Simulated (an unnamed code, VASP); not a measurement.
**AlHO2 (delta-AlOOH) in two plane-wave programs**

One calculation is typed for both programs; each brings its own data sets and cutoff. How far apart do they land?

Main program and level: unnamed code; plane waves, with VASP 6.6.1 beside it; single point at LDA.

**1. The structure**

The structure is orthorhombic, space group Pmn2_1 (No. 31). Conventional cell: a = 2.832 Å, b = 4.224 Å, c = 4.712 Å, α = 90.00°, β = 90.00°, γ = 90.00°. Nearest to Al lie 6 O at 1.86 to 2.03 Å. Nearest to O lie 1 H at 1.05 Å and 3 Al at 1.96 to 2.03 Å. O has 1 H at 1.50 Å and 3 Al at 1.86 to 1.88 Å nearest. Nearest to H lie 1 O at 1.05 Å. Farther neighbours and most contacts between anions are not listed.

Coordinates:

```xyz
8
Lattice="2.8320 0.0000 0.0000 0.0000 4.2242 0.0000 0.0000 0.0000 4.7125" Properties=species:S:1:pos:R:3 pbc="T T T"
Al    1.4160    1.1612    2.3562
Al    0.0000    3.0629    0.0000
O     1.4160    4.2208    4.0197
O     0.0000    0.0034    1.6635
O     1.4160    2.1066    0.7351
O     0.0000    2.1176    3.0914
H     1.4160    0.8440    4.6342
H     0.0000    3.3802    2.2780
```

**2. VASP: single point, LDA**

With cell and atoms fixed, the geometry can't cause a difference; cores, projectors, grids and the points listed under the comparison can.

Lines of VASP's logs that name or quote its potential files are left out.

INCAR reads:

```
SYSTEM = AlHO2
PREC = Accurate
ENCUT = 520
EDIFF = 1E-07
NELM = 100
ISMEAR = 0
SIGMA = 0.01
LREAL = .FALSE.
ALGO = Normal
GGA = CA
NBANDS = 24
LORBIT = 11
LWAVE = .FALSE.
LCHARG = .FALSE.
KPAR = 4
```

POSCAR reads:

```
AlHO2
1.0
    2.8320300000      0.0000000000      0.0000000000
    0.0000000000      4.2241700000      0.0000000000
    0.0000000000      0.0000000000      4.7124700000
Al O H
2 4 2
Direct
    0.5000000000      0.2749000000      0.5000000000
    0.0000000000      0.7251000000      0.0000000000
    0.5000000000      0.9992000000      0.8530000000
    0.0000000000      0.0008000000      0.3530000000
    0.5000000000      0.4987000000      0.1560000000
    0.0000000000      0.5013000000      0.6560000000
    0.5000000000      0.1998000000      0.9834000000
    0.0000000000      0.8002000000      0.4834000000
```

KPOINTS reads:

```
Automatic mesh
0
Gamma
7 5 4
0 0 0
```

The projector-augmented-wave data sets are Al, O and H (PBE family, release 64).

On the command line:

```bash
mpirun -np 4 vasp_std
```

Numbers of over 12 decimals in the logs are rounded to 6 here.

Output:

```text
[banner, memory and clock lines left out]
running    4 mpi-ranks, on    1 nodes
 distrk:  each k-point on    1 cores,    4 groups
 distr:  one band on    1 cores,    1 groups

 POSCAR found type information on POSCAR AlO H
 POSCAR found :  3 types and       8 ions
|                                                                             |
|               ----> ADVICE to this user running VASP <----                  |
|                                                                             |
|     You enforced a specific xc type in the INCAR file but a different       |
|     [... a line on the potential file left out ...]
|     I HOPE YOU KNOW WHAT YOU ARE DOING!                                     |
|                                                                             |

 LDA part: xc-table for (Slater(with rela. corr.)+CA(PZ))
 , standard interpolation
 POSCAR, INCAR and KPOINTS ok, starting setup
 FFT: planning ... GRIDC
 FFT: planning ... GRID_SOFT
 FFT: planning ... GRID
 WAVECAR not read
 entering main loop
       N       E                     dE             d eps       ncg     rms          rms(c)
DAV:   1     0.130810444887E+03    0.13081E+03   -0.17074E+04  1728   0.127E+03
DAV:   2    -0.547903638615E+02   -0.18560E+03   -0.17941E+03  2240   0.273E+02
DAV:   3    -0.621174371175E+02   -0.73271E+01   -0.73067E+01  2296   0.550E+01
DAV:   4    -0.621668983530E+02   -0.49461E-01   -0.49457E-01  1904   0.526E+00
DAV:   5    -0.621674357018E+02   -0.53735E-03   -0.53732E-03  2296   0.545E-01    0.130E+01
DAV:   6    -0.575299553788E+02    0.46375E+01   -0.14539E+01  2192   0.253E+01    0.432E+00
DAV:   7    -0.574892972542E+02    0.40658E-01   -0.76439E-01  2008   0.495E+00    0.261E+00
DAV:   8    -0.574407436158E+02    0.48554E-01   -0.95453E-02  2224   0.253E+00    0.543E-01
DAV:   9    -0.574348386685E+02    0.59049E-02   -0.17127E-02  2224   0.108E+00    0.175E-01
DAV:  10    -0.574351140991E+02   -0.27543E-03   -0.21396E-03  1960   0.317E-01    0.124E-01
DAV:  11    -0.574350635313E+02    0.50568E-04   -0.43020E-04  2208   0.181E-01    0.265E-02
DAV:  12    -0.574350592120E+02    0.43193E-05   -0.40349E-05  2296   0.678E-02    0.803E-03
DAV:  13    -0.574350594763E+02   -0.26433E-06   -0.10708E-05  2024   0.226E-02    0.364E-03
DAV:  14    -0.574350592834E+02    0.19295E-06   -0.85977E-07  2176   0.912E-03    0.904E-04
DAV:  15    -0.574350592923E+02   -0.89383E-08   -0.17312E-07  1232   0.306E-03
   1 F= -.57435059E+02 E0= -.57435059E+02  d E =-.191368E-18
```

Hardware: 4 MPI ranks of AMD EPYC 7R43 (Zen 3), shared host.

Parts of OUTCAR (step 2):

```text
ion  position               nearest neighbor table
   1  0.500  0.275  0.500-   6 1.86   6 1.86   5 1.88   4 1.96   4 1.96   3 2.03   2 3.34   2 3.34
                             2 3.34   2 3.34
   2  0.000  0.725  0.000-   5 1.86   5 1.86   6 1.88   3 1.96   3 1.96   4 2.03   1 3.34   1 3.34
                             1 3.34   1 3.34
   3  0.500  0.999  0.853-   7 1.05   2 1.96   2 1.96   1 2.03
   4  0.000  0.001  0.353-   8 1.05   1 1.96   1 1.96   2 2.03
   5  0.500  0.499  0.156-   2 1.86   2 1.86   1 1.88
   6  0.000  0.501  0.656-   1 1.86   1 1.86   2 1.88
   7  0.500  0.200  0.983-   3 1.05
   8  0.000  0.800  0.483-   4 1.05

  LATTYP: Found a simple orthorhombic cell.
 ALAT       =     2.8320300000
 B/A-ratio  =     1.4915696515
 C/A-ratio  =     1.6639901413

 Subroutine GETGRP returns: Found  4 space group operations
 (whereof  2 operations were pure point group operations)

The static configuration has the point symmetry C_1h.
 The point group associated with its full space group is C_2v.

 Found     36 irreducible k-points:

   k-points           NKPTS =     36   k-points in BZ     NKDIM =     36   number of bands    NBANDS=     24

   dimension x,y,z NGX =    24 NGY =   32 NGZ =   36
   dimension x,y,z NGXF=    48 NGYF=   64 NGZF=   72

   ENCUT  =  520.0 eV  38.22 Ry    6.18 a.u.   5.27  7.85  8.76*2*pi/ulx,y,z

   NELECT =      32.0000    total number of electrons

 k-points in reciprocal lattice and weights: Automatic mesh
   0.00000000  0.00000000  0.00000000       0.007
   0.14285714  0.00000000  0.00000000       0.014
   0.28571429  0.00000000  0.00000000       0.014
   0.42857143  0.00000000  0.00000000       0.014
   0.00000000  0.20000000  0.00000000       0.014
   0.14285714  0.20000000  0.00000000       0.029
   0.28571429  0.20000000  0.00000000       0.029
   0.42857143  0.20000000  0.00000000       0.029
   0.00000000  0.40000000  0.00000000       0.014
[...]
0.28571429  0.40000000  0.50000000       0.029
   0.42857143  0.40000000  0.50000000       0.029

 average (electrostatic) potential at core
       1 -72.1430       2 -72.1430       3 -68.8346       4 -68.8346       5 -67.9234
       6 -67.9234       7 -31.3306       8 -31.3306

 E-fermi :   4.8183

 k-point     1 :       0.0000    0.0000    0.0000
  band No.  band energies     occupation
    ...
     12       3.6076      2.00000
     13       3.7278      2.00000
     14       4.1846      2.00000
     15       4.5450      2.00000
     16       4.7608      2.00000
     17      10.7444      0.00000
     18      13.6980      0.00000
     19      13.8241      0.00000
     20      15.3013      0.00000
     21      16.0770      0.00000
    ...

 k-point     2 :       0.1429    0.0000    0.0000
  band No.  band energies     occupation
    ...
     12       3.0040      2.00000
     13       3.1895      2.00000
     14       3.5400      2.00000
     15       4.4516      2.00000
     16       4.6164      2.00000
     17      11.5847      0.00000
     18      14.5275      0.00000
     19      14.6924      0.00000
     20      15.8684      0.00000
     21      16.0012      0.00000
    ...

 k-point     3 :       0.2857    0.0000    0.0000
  band No.  band energies     occupation
    ...
     12       2.2562      2.00000
     13       2.3317      2.00000
     14       2.7957      2.00000
     15       4.1465      2.00000
     16       4.1611      2.00000
     17      13.2285      0.00000
     18      15.1207      0.00000
     19      16.2479      0.00000
     20      16.2808      0.00000
     21      17.1283      0.00000
    ...

  Total       -1.1543750     -1.7759408     -1.5539146      0.0000000      0.0000000      0.0000000
  in kB      -32.8072360    -50.4720831    -44.1621182      0.0000000      0.0000000      0.0000000
  external PRESSURE =     -42.4804791 kB  Pullay stress =       0.0000000 kB

  energy-cutoff  :      520.00
  volume of cell :       56.38
      direct lattice vectors                 reciprocal lattice vectors
     2.832030000  0.000000000  0.000000000     0.353103604  0.000000000  0.000000000
     0.000000000  4.224170000  0.000000000     0.000000000  0.236732897  0.000000000
     0.000000000  0.000000000  4.712470000     0.000000000  0.000000000  0.212202942

 POSITION                                       TOTAL-FORCE (eV/Angst)
 -----------------------------------------------------------------------------------
      1.41602      1.16122      2.35623         0.000000     -0.209275     -0.124032
      0.00000      3.06295      0.00000         0.000000      0.209275     -0.124032
      1.41602      4.22079      4.01974         0.000000     -0.031415     -0.035229
      0.00000      0.00338      1.66350         0.000000      0.031415     -0.035229
      1.41602      2.10659      0.73515         0.000000     -0.199967      0.001846
      0.00000      2.11758      3.09138         0.000000      0.199967      0.001846
      1.41602      0.84399      4.63424         0.000000      0.169877      0.157415
      0.00000      3.38018      2.27801         0.000000     -0.169877      0.157415
 -----------------------------------------------------------------------------------
    total drift:                                0.000000      0.000000      0.000251

  FREE ENERGIE OF THE ION-ELECTRON SYSTEM (eV)
  ---------------------------------------------------
  free  energy   TOTEN  =       -57.4350592923 eV

  energy  without entropy=      -57.4350592923  energy(sigma->0) =      -57.43505929

 total charge
# of ion       s       p       d       tot
------------------------------------------
    1        0.305   0.397   0.000   0.702
    2        0.305   0.397   0.000   0.702
    3        1.539   3.626   0.000   5.165
    4        1.539   3.626   0.000   5.165
    5        1.534   3.614   0.000   5.148
    6        1.534   3.614   0.000   5.148
    7        0.523   0.114   0.000   0.637
    8        0.523   0.114   0.000   0.637
--------------------------------------------------
tot          7.803  15.502   0.000  23.305

[... 3 further parts left out ...]
```

The PAW data sets were made with PBE, though LDA sets exist; this is a small mismatch.

**3. The unnamed code: single point, LDA**

The unnamed code runs on its default PAW (the set named soft_2) files.

The same cell, functional (in two slightly different forms), mesh and smearing now go to the unnamed code, which takes its cutoff from its data sets.

input.yaml reads:

```yaml
crystal:
  lattice:
    - [2.83203, 0.0, 0.0]
    - [0.0, 4.22417, 0.0]
    - [0.0, 0.0, 4.71247]
  atoms:
    - { symbol: Al, position: [0.5, 0.2749, 0.5] }
    - { symbol: Al, position: [0.0, 0.7251, 0.0] }
    - { symbol: O, position: [0.5, 0.9992, 0.853] }
    - { symbol: O, position: [0.0, 0.0008, 0.353] }
    - { symbol: O, position: [0.5, 0.4987, 0.156] }
    - { symbol: O, position: [0.0, 0.5013, 0.656] }
    - { symbol: H, position: [0.5, 0.1998, 0.9834] }
    - { symbol: H, position: [0.0, 0.8002, 0.4834] }
hamiltonian:
  xc: lda
  pseudopotentials: { kind: paw }
kpoints:
  mp_grid: { grid: [7, 5, 4] }
scf:
  occupations: { method: gaussian, width: 0.01 }
  n_extra_bands: 6
output:
  forces: true
  stress: true
  eigenvalues: true
```

On the command line:

```bash
dft run input.yaml --threads 4 --pin off --max-ram 9216MiB --backend cpu --events-out ev --progress --plain --runs-dir out
```

Output:

```text
scf.n_extra_bands = 6 over 16 filled bands (N_el = 32.0): the run solves 22 bands
Engine: dft, aarch64-unknown-linux-gnu
Pseudopotentials: kind: paw
Pseudopotential: Al, paw, valence charge 3, recommended cutoff 420 eV (normal), Al.paw
Pseudopotential: O, paw, valence charge 6, recommended cutoff 420 eV (normal), O.paw
Pseudopotential: H, paw, valence charge 1, recommended cutoff 420 eV (normal), H.paw
Functional definition: SPW92
  exchange = slater_x
  correlation = pw_c
Crystal: 8 atoms, lattice volume = 56.375 Å³
Basis set: ecut = 420 eV, 1113 PW (Γ)
Bands: 22, of which v1, the nominal top of the filled ones, is band 16 counted from 1 (15 counted from 0)
Symmetry: 4 space group operations
Space group: Pmn21 (ITA 31), of the structure as read, at distance tolerance 3.8e-5 Å
k-points: 36 of 140 (time reversal used)
Non-local potential: Al, projectors of the file, l = 0: 2, l = 1: 2, l = 2: 1
Non-local potential: O, projectors of the file, l = 0: 2, l = 1: 2, l = 2: 1
Non-local potential: H, projectors of the file, l = 0: 2, l = 1: 1
PAW form: soft (Blöchl's): semilocal exchange-correlation on the pseudo side does not see the compensation charge
PAW frozen core: Al, regenerated for the run's functional, and the local potential with it (the file was generated under x = pbe(κ = 0.804, μ = 0.219515), c = pbe(β = 0.066725))
PAW frozen core: O, regenerated for the run's functional, and the local potential with it (the file was generated under x = pbe(κ = 0.804, μ = 0.219515), c = pbe(β = 0.066725))
PAW one-centre angular grid: Al, 110 points (default); XC on 64 Gauss nodes
PAW one-centre angular grid: O, 110 points (default); XC on 64 Gauss nodes
PAW one-centre angular grid: H, 110 points (default); XC on 64 Gauss nodes
Initial density: superposition of atomic densities (neutral atoms: chi_scale 0, normalization atom), corrected by the library's trained network
Initial wavefunctions: pseudopotential atomic-orbital guess
Functional: x = slater, c = lda
SCF iter   1: F=—  HF=-3287.408545 eV  |F-HF|=—  |Δ(HF+E_count)|=         —  Δρ=1.49e-2  dr2=1.07e-1  ethr=1.77e-3  ⟨swp⟩=6.3  Hψ=4222  notcnv=0
preconditioner: auto → none  [insulator: Δε(μ)=5.821 eV  Ē_g=17.382 eV  σ=0.010 eV  W_gap=1.00  n_scr=10 (ndim 8)  ℏωp=28.0 eV  f_vac=0.000  D(μ)=0.00/eV (n_scr^D=0)  ε∞_Penn≈3.6]
SCF iter   2: F=—  HF=-3287.378880 eV  |F-HF|=—  |Δ(HF+E_count)|=   2.97e-2  Δρ=6.88e-3  dr2=1.20e-2  ethr=3.35e-4  ⟨swp⟩=2.5  Hψ=1688  notcnv=0  defer=64
SCF iter   3: F=—  HF=-3287.374758 eV  |F-HF|=—  |Δ(HF+E_count)|=   4.12e-3  Δρ=1.96e-3  dr2=9.27e-4  ethr=3.74e-5  ⟨swp⟩=2.0  Hψ=1343  notcnv=0  defer=64
SCF iter   4: F=—  HF=-3287.374500 eV  |F-HF|=—  |Δ(HF+E_count)|=   2.58e-4  Δρ=8.29e-4  dr2=2.93e-4  ethr=2.90e-6  ⟨swp⟩=2.0  Hψ=1312  notcnv=0  defer=64
SCF iter   5: F=—  HF=-3287.374418 eV  |F-HF|=—  |Δ(HF+E_count)|=   8.17e-5  Δρ=1.22e-4  dr2=3.63e-6  ethr=9.16e-7  ⟨swp⟩=2.0  Hψ=1230  notcnv=0  defer=64
SCF iter   6: F=—  HF=-3287.374418 eV  |F-HF|=—  |Δ(HF+E_count)|=   4.55e-7  Δρ=2.16e-5  dr2=1.12e-7  ethr=1.13e-8  ⟨swp⟩=2.2  Hψ=1195  notcnv=0  defer=64
SCF iter   7: F=-3287.374418 eV  HF=-3287.374418 eV  |F-HF|=4.67e-10  |Δ(HF+E_count)|=   1.31e-8  Δρ=2.91e-6  dr2=1.76e-9  ethr=3.13e-10  ⟨swp⟩=8.9  Hψ=3298  notcnv=0
SCF 1 converged in 7 iterations: F = -3287.374418 eV  dr2 = 1.76e-9
  greatest PAW one-centre occupation: 0.856 electrons in one spin orbital (limit 2), on the O atom at site 3 (counted from 0), in its partial waves of l = 0
SCF converged after 7 iterations
Free energy (F): -3287.374418 eV
Harris-Foulkes:  -3287.374418 eV  (|F-HF|=4.67e-10)
Internal energy: -3287.374418 eV  (E = F + TS)
E sigma→0 (E₀):  -3287.374418 eV
Fermi energy:    9.434451 eV
--- Per-component energies (eV) ---
  E_band       = -9.914171
  E_kinetic    = 789.549295
  E_local      = -1359.680531  (includes V_loc(G=0)·N_el)
  E_nonlocal   = 222.211161
  E_hartree    = 479.630462
  E_xc         = -391.859313
  E_vxc        = -461.924665  (∫ρ·V_xc dr)
  E_paw        = -1478.624785  (= ΣΔE_a)
  E_vpaw       = -159.338144  (= ΣTr[D̂ρ^β])
  E_aug_tail   = 0.008197  (compensation charges beyond the density's cutoff)
  E_ewald      = -1549.108022
  E_core_change = 0.499119  (= ΣΔE_core)
  E_smearing   = -0.000000  (= −TS)
  E_closure    = 0.000000  (closes the sum)
  Σ components = -3287.374418   (vs F -3287.374418, Δ=0.00e0)
--- Forces (eV/Å), atoms counted from 1 ---
  atom   1  Al     0.00000000    -0.16252890    -0.11485713
  atom   2  Al     0.00000000     0.16252890    -0.11485713
  atom   3  O      0.00000000     0.01853168     0.03111831
  atom   4  O      0.00000000    -0.01853168     0.03111831
  atom   5  O      0.00000000    -0.15589309    -0.00356842
  atom   6  O      0.00000000     0.15589309    -0.00356842
  atom   7  H      0.00000000     0.06610305     0.08731366
  atom   8  H      0.00000000    -0.06610305     0.08731366
  max |Σ_I F_I| component: 1.28e-5 eV/Å
--- Stress (GPa, compression-positive) ---
       -4.483586       0.000000       0.000000
        0.000000      -6.245050       0.000000
        0.000000       0.000000      -5.378892
  P = ⅓ Tr σ = -5.3692 GPa (-53.692 kbar)
--- Band table (eV; the first three rows and the last of 36) ---
  k-point 0: bands = [... 12 lower, 5.4134, 5.8751, 6.2387, 6.4516, 12.4173, 15.3862, 15.5326, 16.9965, ... 2 higher]
  k-point 1: bands = [... 12 lower, 5.5053, 5.6675, 5.8682, 6.0466, 13.3383, 15.7092, 16.3698, 16.7731, ... 2 higher]
  k-point 2: bands = [... 12 lower, 5.5216, 5.5216, 5.7136, 5.7136, 15.0144, 15.0144, 17.2107, 17.2107, ... 2 higher]
  k-point 35: bands = [... 12 lower, 4.6944, 4.6944, 5.7304, 5.7304, 15.6665, 15.6665, 16.6833, 16.6833, ... 2 higher]
```

Elapsed: 2.1 s, on 4 threads of Arm Neoverse N1, shared host; peak memory 0.32 GiB.

The column dr2 measures how far the density is from self-consistency, as an energy; F and HF (Harris–Foulkes) agree once it is small.

The run ends at a pressure of -5.37 GPa, with forces up to 0.20 eV/Å.

**4. Comparison**

Known differences besides the potentials themselves: the two LDA forms differ slightly; the cutoff is 420 eV in the unnamed code and 520 eV in VASP; the unnamed code makes its cores anew for this functional, VASP keeps those of its PBE data sets; VASP's log shows a relativistic correction to its local exchange, the unnamed code's none. Total energies have different zeros and are not compared.

The two programs side by side:

| quantity | unnamed code | VASP | difference |
| --- | --- | --- | --- |
| pressure (GPa) | -5.37 | -4.25 | -1.12 |
| pressure without the unnamed code's Pulay correction (GPa) | -6.66 | -4.25 | -2.42 |
| gap on the k mesh (eV) | 5.966 | 5.984 | -0.018 |

Forces (eV/Å; atoms numbered as in POSCAR):

| atom | unnamed code x, y, z | VASP x, y, z |
| --- | --- | --- |
| Al1 | 0.000, -0.163, -0.115 | 0.000, -0.209, -0.124 |
| Al2 | 0.000, 0.163, -0.115 | 0.000, 0.209, -0.124 |
| O3 | 0.000, 0.019, 0.031 | 0.000, -0.031, -0.035 |
| O4 | 0.000, -0.019, 0.031 | 0.000, 0.031, -0.035 |
| O5 | 0.000, -0.156, -0.004 | 0.000, -0.200, 0.002 |
| O6 | 0.000, 0.156, -0.004 | 0.000, 0.200, 0.002 |
| H7 | 0.000, 0.066, 0.087 | 0.000, 0.170, 0.157 |
| H8 | 0.000, -0.066, 0.087 | 0.000, -0.170, 0.157 |

The forces differ by 47 meV/Å r.m.s., which is 41.6 % of the r.m.s. force of 0.11 eV/Å (both taken over all components). A gap on the mesh is an upper bound, since the band edges may lie between its points. The unnamed code's pressure holds a Pulay correction of 1.29 GPa; VASP's holds none.

**5. Other set-ups**

Further runs change the set-up of one program: the unnamed code's method, potentials or start, or VASP's data sets, cutoff or form of LDA. The table gives the unnamed code less VASP for each quantity, since a change that brings one quantity closer may part another.

| run | r.m.s. force difference (meV/Å) | pressure (GPa) | gap on the k mesh (eV) | pressure without the unnamed code's Pulay correction (GPa) |
| --- | --- | --- | --- | --- |
| as above | 47 | -1.1 | -0.018 | -2.4 |
| cores kept as stored | 45 | -0.58 | -0.0056 | -1.8 |
| unnamed code's larger PAW set (cutoff 1050 eV) | 40 | -0.94 | -0.0088 |  |
| norm-conserving potentials (cutoff 1143 eV) | 72 | -2.8 | 0.030 | -2.9 |

Wall times of the further runs, in the table's order: the unnamed code 2.1 s, the unnamed code 9.7 s and the unnamed code 6.8 s, on 4 threads of Arm Neoverse N1, shared host.

**6. What came out**

```yaml
r_m_s_force_difference_single_point_lda: 47 meV/Å
difference_in_pressure_single_point_lda: -1.1 GPa
```

The r.m.s. force difference is 47 meV/Å (single point, LDA), beyond the 12 meV/Å picked in this series as the mark of a large difference. By the marks of this series, far apart in the single point, LDA pair: the r.m.s. force difference, 47 meV/Å and the difference in pressure, -1.1 GPa. Single point, LDA, cores kept as stored: the difference in pressure goes from -1.1 to -0.58 GPa; the difference in gap on the k mesh goes from -0.018 to -0.0056 eV. Single point, LDA, the unnamed code's larger PAW set (cutoff 1050 eV): the difference in gap on the k mesh goes from -0.018 to -0.0088 eV. Single point, LDA, norm-conserving potentials (cutoff 1143 eV): r.m.s. force difference goes from 47 to 72 meV/Å; the difference in pressure goes from -1.1 to -2.8 GPa; the difference in gap on the k mesh goes from -0.018 to 0.030 eV. How closely two codes agree says nothing of how well the functional describes the real material.

[Lines on the potential files, build, host, timing and source positions are cut from VASP's logs without a mark.]

[Logs are printed without paths, hosts, clocks, repeated set-up lines and the standing remarks that a program may print on its own settings, such as how far it seeks lower states.]

[Hosts, paths, dates, database ids (printed as entryN), source tags and the programs' standing remarks are cut or masked in the printed files.]

[VASP's PBE data sets in a run with another functional are called a small mismatch above; for pressures it isn't always small: they can move by 1 GPa and more.]
